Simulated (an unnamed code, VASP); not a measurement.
# Cross-check of RbBr between VASP and the unnamed code, part 2 of 2

Aim: how closely do two programs agree when they are given the same cell, functional and k mesh?

VASP 6.6.1 and the unnamed code.

So far: The starting structure; VASP: dielectric response, PBE.

The database entry behind the starting cell differs from later determinations by our own check (about 0.5 % short), so it need not match the best structure at ambient conditions.

## Step 3: unnamed code: dielectric response, PBE

Level of this step: the unnamed code beside VASP: Kohn-Sham DFT, plane waves, PBE (unnamed code).

The unnamed code runs on its default PAW (the set named soft_2) files.

The same cell, functional and mesh now go to the unnamed code, which takes its cutoff from its data sets.

The input, input.yaml:

```yaml
crystal:
  lattice:
    - [0.0, 3.427, 3.427]
    - [3.427, 0.0, 3.427]
    - [3.427, 3.427, 0.0]
  atoms:
    - { symbol: Rb, position: [0.0, 0.0, 0.0] }
    - { symbol: Br, position: [0.5, 0.5, 0.5] }
hamiltonian:
  xc: pbe
  pseudopotentials: { kind: paw }
kpoints:
  mp_grid: { grid: [9, 9, 9] }
scf:
  occupations: { method: fixed }
dielectric:
  method: response
```

Launch:

```sh
> dft run input.yaml --threads 2 --pin off --max-ram 4608MiB --backend cpu --events-out ev --progress --plain --runs-dir out
```

Numbers of over 12 decimals in the logs are rounded to 6 here.

What it wrote:

```text
Engine: dft, aarch64-unknown-linux-gnu
Pseudopotentials: kind: paw
Pseudopotential: Rb, paw, valence charge 9, recommended cutoff 420 eV (normal), Rb.paw
Pseudopotential: Br, paw, valence charge 7, recommended cutoff 420 eV (normal), Br.paw
Functional definition: PBE
  parameter kappa = 0.804
  parameter beta = 0.066725
  exchange = pbe_x(kappa = kappa, mu = beta*pi^2/3)
  correlation = pbe_c(beta = beta)
Crystal: 2 atoms, lattice volume = 80.496 Å³
Basis set: ecut = 420 eV, 1591 PW (Γ), exchange–correlation on 72×72×72 points (8 copies of the dense FFT grid, shifted against one another)
Bands: 12, of which v1, the nominal top of the filled ones, is band 8 counted from 1 (7 counted from 0)
Symmetry: 48 space group operations
k-points: 75 of 729 (irreducible under 8 space group operations, time reversal used)
Non-local potential: Rb, projectors of the file, l = 0: 3, l = 1: 2, l = 2: 2
Non-local potential: Br, projectors of the file, l = 0: 2, l = 1: 2, l = 2: 2
PAW form: soft (Blöchl's): semilocal exchange-correlation on the pseudo side does not see the compensation charge
PAW one-centre angular grid: Rb, 110 points (default); XC on 64 Gauss nodes
PAW one-centre angular grid: Br, 110 points (default); XC on 64 Gauss nodes
Initial density: superposition of atomic densities (neutral atoms: chi_scale 0, normalization atom), corrected by the library's trained network
Initial wavefunctions: pseudopotential atomic-orbital guess
Functional: x = pbe(κ = 0.804, μ = 0.219515), c = pbe(β = 0.066725)
SCF iter   1: F=—  HF=-6054.053130 eV  |F-HF|=—  |Δ(HF+E_count)|=         —  Δρ=2.25e-4  dr2=6.22e-5  ethr=1.77e-3  ⟨swp⟩=6.2  Hψ=5246  notcnv=0  defer=143
preconditioner: auto → none  [insulator: Δε(μ)=4.357 eV  Ē_g=13.343 eV  n_scr=14 (ndim 8)  ℏωp=15.5 eV  f_vac=0.082  ε∞_Penn≈2.3]
SCF iter   2: F=—  HF=-6054.053320 eV  |F-HF|=—  |Δ(HF+E_count)|=   1.90e-4  Δρ=8.15e-5  dr2=4.52e-6  ethr=3.88e-7  ⟨swp⟩=3.2  Hψ=2742  notcnv=0  defer=148
SCF iter   3: F=—  HF=-6054.053338 eV  |F-HF|=—  |Δ(HF+E_count)|=   1.77e-5  Δρ=2.58e-5  dr2=2.63e-7  ethr=2.82e-8  ⟨swp⟩=2.0  Hψ=1557  notcnv=0  defer=144
SCF iter   4: F=—  HF=-6054.053344 eV  |F-HF|=—  |Δ(HF+E_count)|=   5.92e-6  Δρ=8.72e-6  dr2=9.70e-8  ethr=1.64e-9  ⟨swp⟩=2.0  Hψ=1425  notcnv=0  defer=138
SCF iter   5: F=—  HF=-6054.053344 eV  |F-HF|=—  |Δ(HF+E_count)|=   9.37e-8  Δρ=8.57e-7  dr2=4.22e-10  ethr=6.06e-10  ⟨swp⟩=2.0  Hψ=1425  notcnv=0  defer=140
SCF iter   6: F=-6054.053344 eV  HF=-6054.053344 eV  |F-HF|=1.91e-11  |Δ(HF+E_count)|=   2.96e-9  Δρ=1.43e-7  dr2=2.54e-11  ethr=1.00e-12  ⟨swp⟩=7.1  Hψ=4692  notcnv=0
SCF 1 converged in 6 iterations: F = -6054.053344 eV  dr2 = 2.54e-11
  greatest PAW one-centre occupation: 0.973 electrons in one spin orbital (limit 2), on the Rb atom at site 0 (counted from 0), in its partial waves of l = 0
NSCF: frozen V_eff on 5 k-points
DFPT response loops at Γ: preconditioner auto → none (the input reference at scf.mixing.eps_inf says where Resta's filter doesn't serve); β = 0.50; Broyden in place of MSR1
SCF converged after 6 iterations
Free energy (F): -6054.053344 eV
Harris-Foulkes:  -6054.053344 eV  (|F-HF|=1.91e-11)
Internal energy: -6054.053344 eV  (E = F + TS)
E sigma→0 (E₀):  -6054.053344 eV
Fermi energy:    1.219737 eV
--- Per-component energies (eV) ---
  E_band       = -107.160169
  E_kinetic    = 327.414050
  E_local      = -799.827392  (includes V_loc(G=0)·N_el)
  E_nonlocal   = 243.417163
  E_hartree    = 206.208516
  E_xc         = -396.353318
  E_vxc        = -242.073537  (∫ρ·V_xc dr)
  E_paw        = -4864.572913  (= ΣΔE_a)
  E_vpaw       = -48.507518  (= ΣTr[D̂ρ^β])
  E_aug_tail   = -0.000001  (compensation charges beyond the density's cutoff)
  E_ewald      = -770.339449
  E_smearing   = -0.000000  (= −TS)
  E_closure    = -0.000000  (closes the sum)
  Σ components = -6054.053344   (vs F -6054.053344, Δ=0.00e0)
--- Band table (eV; the first three rows and the last of 75) ---
  k-point 0: bands = [... 4 lower, -7.2697, 1.2197, 1.2197, 1.2197, 5.5846, 8.5027, 8.5027, 8.5027]
  k-point 1: bands = [... 4 lower, -7.2641, 1.0703, 1.1750, 1.1750, 5.8872, 8.4213, 8.6498, 8.6498]
  k-point 2: bands = [... 4 lower, -7.2498, 0.7449, 1.0660, 1.0660, 6.6354, 8.3544, 9.0769, 9.0769]
  k-point 74: bands = [... 4 lower, -7.2536, 0.6909, 0.8612, 0.9050, 8.0465, 8.5641, 9.4502, 10.0190]
--- Dielectric response (ions clamped): 1 representative field direction + reference, on 75 of 729 k-points (Σ response iterations 7) ---
  k mesh reduced under 8 symmetry operations, with k and −k counted as one. Each operation leaves every solved perturbation unchanged. A smaller set is not considered because the run solves the response to a homogeneous field
  ε∞ (high-frequency dielectric tensor):
        2.547248    -0.000000    -0.000000
       -0.000000     2.547248    -0.000000
        0.000000     0.000000     2.547248
  Born effective charges Z* (e; rows j = field, columns β = displacement):
    site 0:
         1.15612   -0.00000    0.00000
         0.00000    1.15612    0.00000
         0.00000   -0.00000    1.15612
    site 1:
        -1.15612    0.00000    0.00000
         0.00000   -1.15612   -0.00000
         0.00000    0.00000   -1.15612
  Z* charge neutrality: 4.639e-5 e pre-enforcement
  k-mesh period / interband length: 43.6 Å / 1.41 Å = 30.89 at k = (0.0000, 0.0000, 0.0000), direct gap 4.365 eV — 14 or more, which is no proof of convergence
```

It took 12 s on 2 threads of Arm Neoverse V1, shared host; peak memory 0.49 GiB; 23 s of CPU time.

## Step 4: Comparison

Known differences besides the potentials themselves: the cutoff is 420 eV in the unnamed code and 400 eV in VASP; VASP leaves aspherical gradient terms in its spheres out (LASPH is not set), the unnamed code keeps them. Total energies have different zeros and are not compared.

Compared:

| quantity | unnamed code | VASP | difference |
| --- | --- | --- | --- |
| ε∞ xx | 2.55 | 2.55 | +0.05 % |
| ε∞ yy | 2.55 | 2.55 | +0.05 % |
| ε∞ zz | 2.55 | 2.55 | +0.05 % |
| Born charge of Rb1 (mean of the diagonal) (e) | 1.16 | 1.15 | 0.00 |
| Born charge of Br2 (mean of the diagonal) (e) | -1.16 | -1.15 | 0.00 |

## Step 5: unnamed code: single point, r2SCAN

A single point gives forces, pressure and levels at one fixed geometry, so differences don't come from the geometry; what else differs is listed under the comparison.

input.yaml, the sections that differ from step 3:

```yaml
hamiltonian:
  xc: r2scan
  pseudopotentials: { kind: paw }
scf:
  occupations: { method: gaussian, width: 0.05 }
  n_extra_bands: 4
output:
  forces: true
  stress: true
  eigenvalues: true
  write_density: true
  write_potential: true
  elf: true
  volumetric_format: npy
# crystal, kpoints: as in step 3
# dielectric: removed
```

What it wrote:

```text
[...]
Crystal: 2 atoms, lattice volume = 80.496 Å³
Basis set: ecut = 500 eV, 2085 PW (Γ), exchange–correlation on 144×144×144 points (64 copies of the dense FFT grid, shifted against one another)
Bands: 12, of which v1, the nominal top of the filled ones, is band 8 counted from 1 (7 counted from 0)
Symmetry: 48 space group operations
[...]
k-points: 35 of 729
[...]
P = ⅓ Tr σ = 0.4751 GPa (4.751 kbar)
--- Band table (eV; the first three rows and the last of 35) ---
  k-point 0: bands = [... 4 lower, -7.8860, 0.8146, 0.8146, 0.8146, 5.7847, 8.6964, 8.6964, 8.6964]
  k-point 1: bands = [... 4 lower, -7.8794, 0.6721, 0.7711, 0.7711, 6.0832, 8.5843, 8.8494, 8.8494]
  k-point 2: bands = [... 4 lower, -7.8630, 0.3551, 0.6647, 0.6647, 6.8239, 8.4765, 9.2943, 9.2943]
  k-point 34: bands = [... 4 lower, -7.8666, 0.2945, 0.4555, 0.4966, 8.1255, 8.6690, 9.8860, 10.4481]
[key lines of the parts left out:]
SCF converged after 6 iterations
Free energy (F): -6074.829323 eV
Fermi energy:    3.299954 eV
```

Wall time 3.7 s (2 threads); peak memory 0.53 GiB.

The run ends at a pressure of 0.48 GPa.

## Step 6: VASP: single point, r2SCAN

The same cell, functional, mesh and smearing now go to VASP, with its own data sets and cutoff.

The input, INCAR:

```
SYSTEM = RbBr
PREC = Accurate
ENCUT = 400
EDIFF = 1E-07
NELM = 100
ISMEAR = 0
SIGMA = 0.05
LREAL = .FALSE.
ALGO = Normal
METAGGA = R2SCAN
LASPH = .TRUE.
NBANDS = 44
LWAVE = .FALSE.
LCHARG = .FALSE.
KPAR = 4
LOPTICS = .TRUE.
NEDOS = 2000
CSHIFT = 0.15
```

The input, POSCAR:

```
RbBr
1.0
    0.0000000000      3.4270000000      3.4270000000
    3.4270000000      0.0000000000      3.4270000000
    3.4270000000      3.4270000000      0.0000000000
Rb Br
1 1
Direct
    0.0000000000      0.0000000000      0.0000000000
    0.5000000000      0.5000000000      0.5000000000
```

The input, KPOINTS:

```
Automatic mesh
0
Gamma
9 9 9
0 0 0
```

Potentials, in the order of the species: Rb_sv and Br (PBE family, release 64).

Launch:

```sh
> mpirun -np 4 vasp_std
```

What it wrote:

```text
[banner, memory and clock lines left out]
running    4 mpi-ranks, on    1 nodes
[...]
|                                                                             |
|               ----> ADVICE to this user running VASP <----                  |
|                                                                             |
|     You enforced a specific xc type in the INCAR file but a different       |
|     [... a line on the potential file left out ...]
|     I HOPE YOU KNOW WHAT YOU ARE DOING!                                     |
|                                                                             |

 LDA part: xc-table for (None), standard interpolation
 POSCAR, INCAR and KPOINTS ok, starting setup
[...]
entering main loop
       N       E                     dE             d eps       ncg     rms          rms(c)
DAV:   1     0.377711524428E+02    0.37771E+02   -0.44076E+03  3080   0.256E+02
DAV:   2    -0.326909730381E+02   -0.70462E+02   -0.65975E+02  3800   0.821E+01
DAV:   3    -0.356746075447E+02   -0.29836E+01   -0.29470E+01  3892   0.142E+01
DAV:   4    -0.357238074128E+02   -0.49200E-01   -0.49150E-01  3772   0.161E+00
[...]
DAV:  13    -0.311515124893E+02   -0.66390E-06   -0.21235E-07  3584   0.121E-03    0.286E-03
DAV:  14    -0.311515130678E+02   -0.57842E-06   -0.20487E-07  3424   0.143E-03    0.495E-04
DAV:  15    -0.311515130364E+02    0.31392E-07   -0.46689E-09  3440   0.198E-04
   1 F= -.31151513E+02 E0= -.31151513E+02  d E =-.578464E-11
 optical routines
 imaginary and real dielectric function
 direction            1
 direction            2
 direction            3
```

Parts of OUTCAR (step 6):

```text
  Total        0.2360340      0.2360340      0.2360340     -0.0000000     -0.0000000      0.0000000
  in kB        4.6979980      4.6979980      4.6979980     -0.0000000     -0.0000000      0.0000000
  external PRESSURE =       4.6979980 kB  Pullay stress =       0.0000000 kB

 POSITION                                       TOTAL-FORCE (eV/Angst)
 -----------------------------------------------------------------------------------
      0.00000      0.00000      0.00000        -0.000000     -0.000000     -0.000000
      3.42700      3.42700      3.42700         0.000000      0.000000      0.000000
 -----------------------------------------------------------------------------------
    total drift:                                0.000000     -0.000000     -0.000000

  FREE ENERGIE OF THE ION-ELECTRON SYSTEM (eV)
  ---------------------------------------------------
  free  energy   TOTEN  =       -31.1515130364 eV

  energy  without entropy=      -31.1515130364  energy(sigma->0) =      -31.15151304

[... 1 part as in an earlier step ...]

[... 2 further parts left out ...]
[key lines of the parts left out:]
E-fermi :  -1.9534
```

## Step 7: Comparison

What differs besides the data sets and the points named for the pairs above, as far as they apply: VASP keeps PBE cores, the unnamed code makes them for the functional; the cutoff is 500 eV in the unnamed code and 400 eV in VASP. Total energies have different zeros and are not compared.

Both answers:

| quantity | unnamed code | VASP | difference |
| --- | --- | --- | --- |
| pressure (GPa) | 0.48 | 0.47 | +0.01 |
| gap on the k mesh (eV) | 4.970 | 4.970 | 0.000 |

A gap on the mesh is an upper bound, since the band edges may lie between its points. The unnamed code's pressure holds a Pulay correction of 0.02 GPa; VASP's holds none.

## Step 8: VASP: single point, LDA

With cell and atoms fixed, the geometry can't cause a difference; cores, projectors, grids and the points listed under the comparison can.

INCAR: that of step 6 with these lines changed.

```diff
@@ -9,4 +9,3 @@
 ALGO = Normal
-METAGGA = R2SCAN
-LASPH = .TRUE.
+GGA = CA
 NBANDS = 44
```

POSCAR is that of step 6.

KPOINTS is that of step 6.

Launch:

```sh
> mpirun -np 4 vasp_std
```

What it wrote:

```text
[banner, memory and clock lines left out]
running    4 mpi-ranks, on    1 nodes
[...]
[... a notice as in an earlier step ...]

 LDA part: xc-table for (Slater(with rela. corr.)+CA(PZ))
 , standard interpolation
 POSCAR, INCAR and KPOINTS ok, starting setup
[...]
entering main loop
       N       E                     dE             d eps       ncg     rms          rms(c)
DAV:   1     0.645135847324E+02    0.64514E+02   -0.43047E+03  3080   0.250E+02
DAV:   2    -0.403953487489E+01   -0.68553E+02   -0.64168E+02  3784   0.798E+01
DAV:   3    -0.693569349823E+01   -0.28962E+01   -0.28626E+01  3820   0.138E+01
DAV:   4    -0.698867587670E+01   -0.52982E-01   -0.52935E-01  3908   0.160E+00
[...]
DAV:  11    -0.675264700805E+01    0.22672E-06   -0.25514E-06  3916   0.400E-03    0.964E-03
DAV:  12    -0.675264770590E+01   -0.69785E-06   -0.76690E-07  3688   0.250E-03    0.140E-03
DAV:  13    -0.675264769828E+01    0.76227E-08   -0.11778E-07  3796   0.856E-04
   1 F= -.67526477E+01 E0= -.67526477E+01  d E =-.117396E-10
 optical routines
 imaginary and real dielectric function
 recalculating local potential from charge density
 direction            1
 direction            2
 direction            3
```

Hardware: 4 MPI ranks of AMD EPYC 7R43 (Zen 3), shared host.

OUTCAR, selected parts (step 8):

```text
  Total       -0.6034785     -0.6034785     -0.6034785     -0.0000000      0.0000000     -0.0000000
  in kB      -12.0115776    -12.0115776    -12.0115776     -0.0000000      0.0000000     -0.0000000
  external PRESSURE =     -12.0115776 kB  Pullay stress =       0.0000000 kB

  FREE ENERGIE OF THE ION-ELECTRON SYSTEM (eV)
  ---------------------------------------------------
  free  energy   TOTEN  =        -6.7526476983 eV

  energy  without entropy=       -6.7526476983  energy(sigma->0) =       -6.75264770

[... 3 parts as in an earlier step ...]

[... 1 further part left out ...]
[key lines of the parts left out:]
E-fermi :  -1.8298
```

## Step 9: unnamed code: single point, LDA

The same cell, functional (in two slightly different forms), mesh and smearing now go to the unnamed code, which takes its cutoff from its data sets.

input.yaml: that of step 5 with these lines changed.

```diff
@@ -9,3 +9,3 @@
 hamiltonian:
-  xc: r2scan
+  xc: lda
   pseudopotentials: { kind: paw }
@@ -20,5 +20 @@
   eigenvalues: true
-  write_density: true
-  write_potential: true
-  elf: true
-  volumetric_format: npy
```

Launch:

```sh
> dft run input.yaml --threads 2 --pin off --max-ram 4608MiB --backend cpu --events-out ev --progress --plain --runs-dir out
```

What it wrote:

```text
[...]
Crystal: 2 atoms, lattice volume = 80.496 Å³
Basis set: ecut = 420 eV, 1591 PW (Γ)
Bands: 12, of which v1, the nominal top of the filled ones, is band 8 counted from 1 (7 counted from 0)
Symmetry: 48 space group operations
[...]
k-points: 35 of 729
[...]
P = ⅓ Tr σ = -1.2296 GPa (-12.296 kbar)
--- Band table (eV; the first three rows and the last of 35) ---
  k-point 0: bands = [... 4 lower, -7.4939, 0.9276, 0.9276, 0.9276, 4.8773, 7.9691, 7.9691, 7.9691]
  k-point 1: bands = [... 4 lower, -7.4892, 0.7625, 0.8805, 0.8805, 5.1941, 7.8719, 8.1177, 8.1177]
  k-point 2: bands = [... 4 lower, -7.4776, 0.4111, 0.7658, 0.7658, 5.9638, 7.7818, 8.5490, 8.5490]
  k-point 34: bands = [... 4 lower, -7.4808, 0.3657, 0.5491, 0.5936, 7.4592, 7.9664, 8.8609, 9.4694]
[key lines of the parts left out:]
SCF converged after 6 iterations
Free energy (F): -5868.100148 eV
Fermi energy:    2.902819 eV
```

The job ended after 1.2 s (2 threads; peak memory 0.32 GiB).

The run ends at a pressure of -1.23 GPa.

## Step 10: Differences

What differs besides the data sets and the points named for the pairs above, as far as they apply: the two LDA forms differ slightly; the unnamed code makes its cores anew for this functional, VASP keeps those of its PBE data sets; VASP's log shows a relativistic correction to its local exchange, the unnamed code's none. Total energies have different zeros and are not compared.

Both answers:

| quantity | unnamed code | VASP | difference |
| --- | --- | --- | --- |
| pressure (GPa) | -1.23 | -1.20 | -0.03 |
| gap on the k mesh (eV) | 3.950 | 3.961 | -0.012 |

A gap on the mesh is an upper bound, since the band edges may lie between its points. The unnamed code's pressure holds a Pulay correction of 0.01 GPa; VASP's holds none.

## Step 11: Outcome

```json
{"difference in ε∞ xx (dielectric response, PBE)": "0.052 %", "difference in gap on the k mesh (single point, r2SCAN)": "4.7e-4 eV", "difference in gap on the k mesh (single point, LDA)": "-0.012 eV"}
```

What this shows: The difference in gap on the k mesh is -0.012 eV (single point, LDA), within the 0.08 eV picked in this series as the mark of a large difference. 1 further run of this series is not shown here. Such differences can come from data sets, numerical settings and the points named under the comparisons, not from the functional's error against experiment.

[Lines on the potential files, build, host, timing and source positions are cut from VASP's logs without a mark.]

[Logs are printed without paths, hosts, clocks, repeated set-up lines and the standing remarks that a program may print on its own settings, such as how far it seeks lower states.]

[Hosts, paths, dates, database ids (printed as entryN), source tags and the programs' standing remarks are cut or masked in the printed files.]
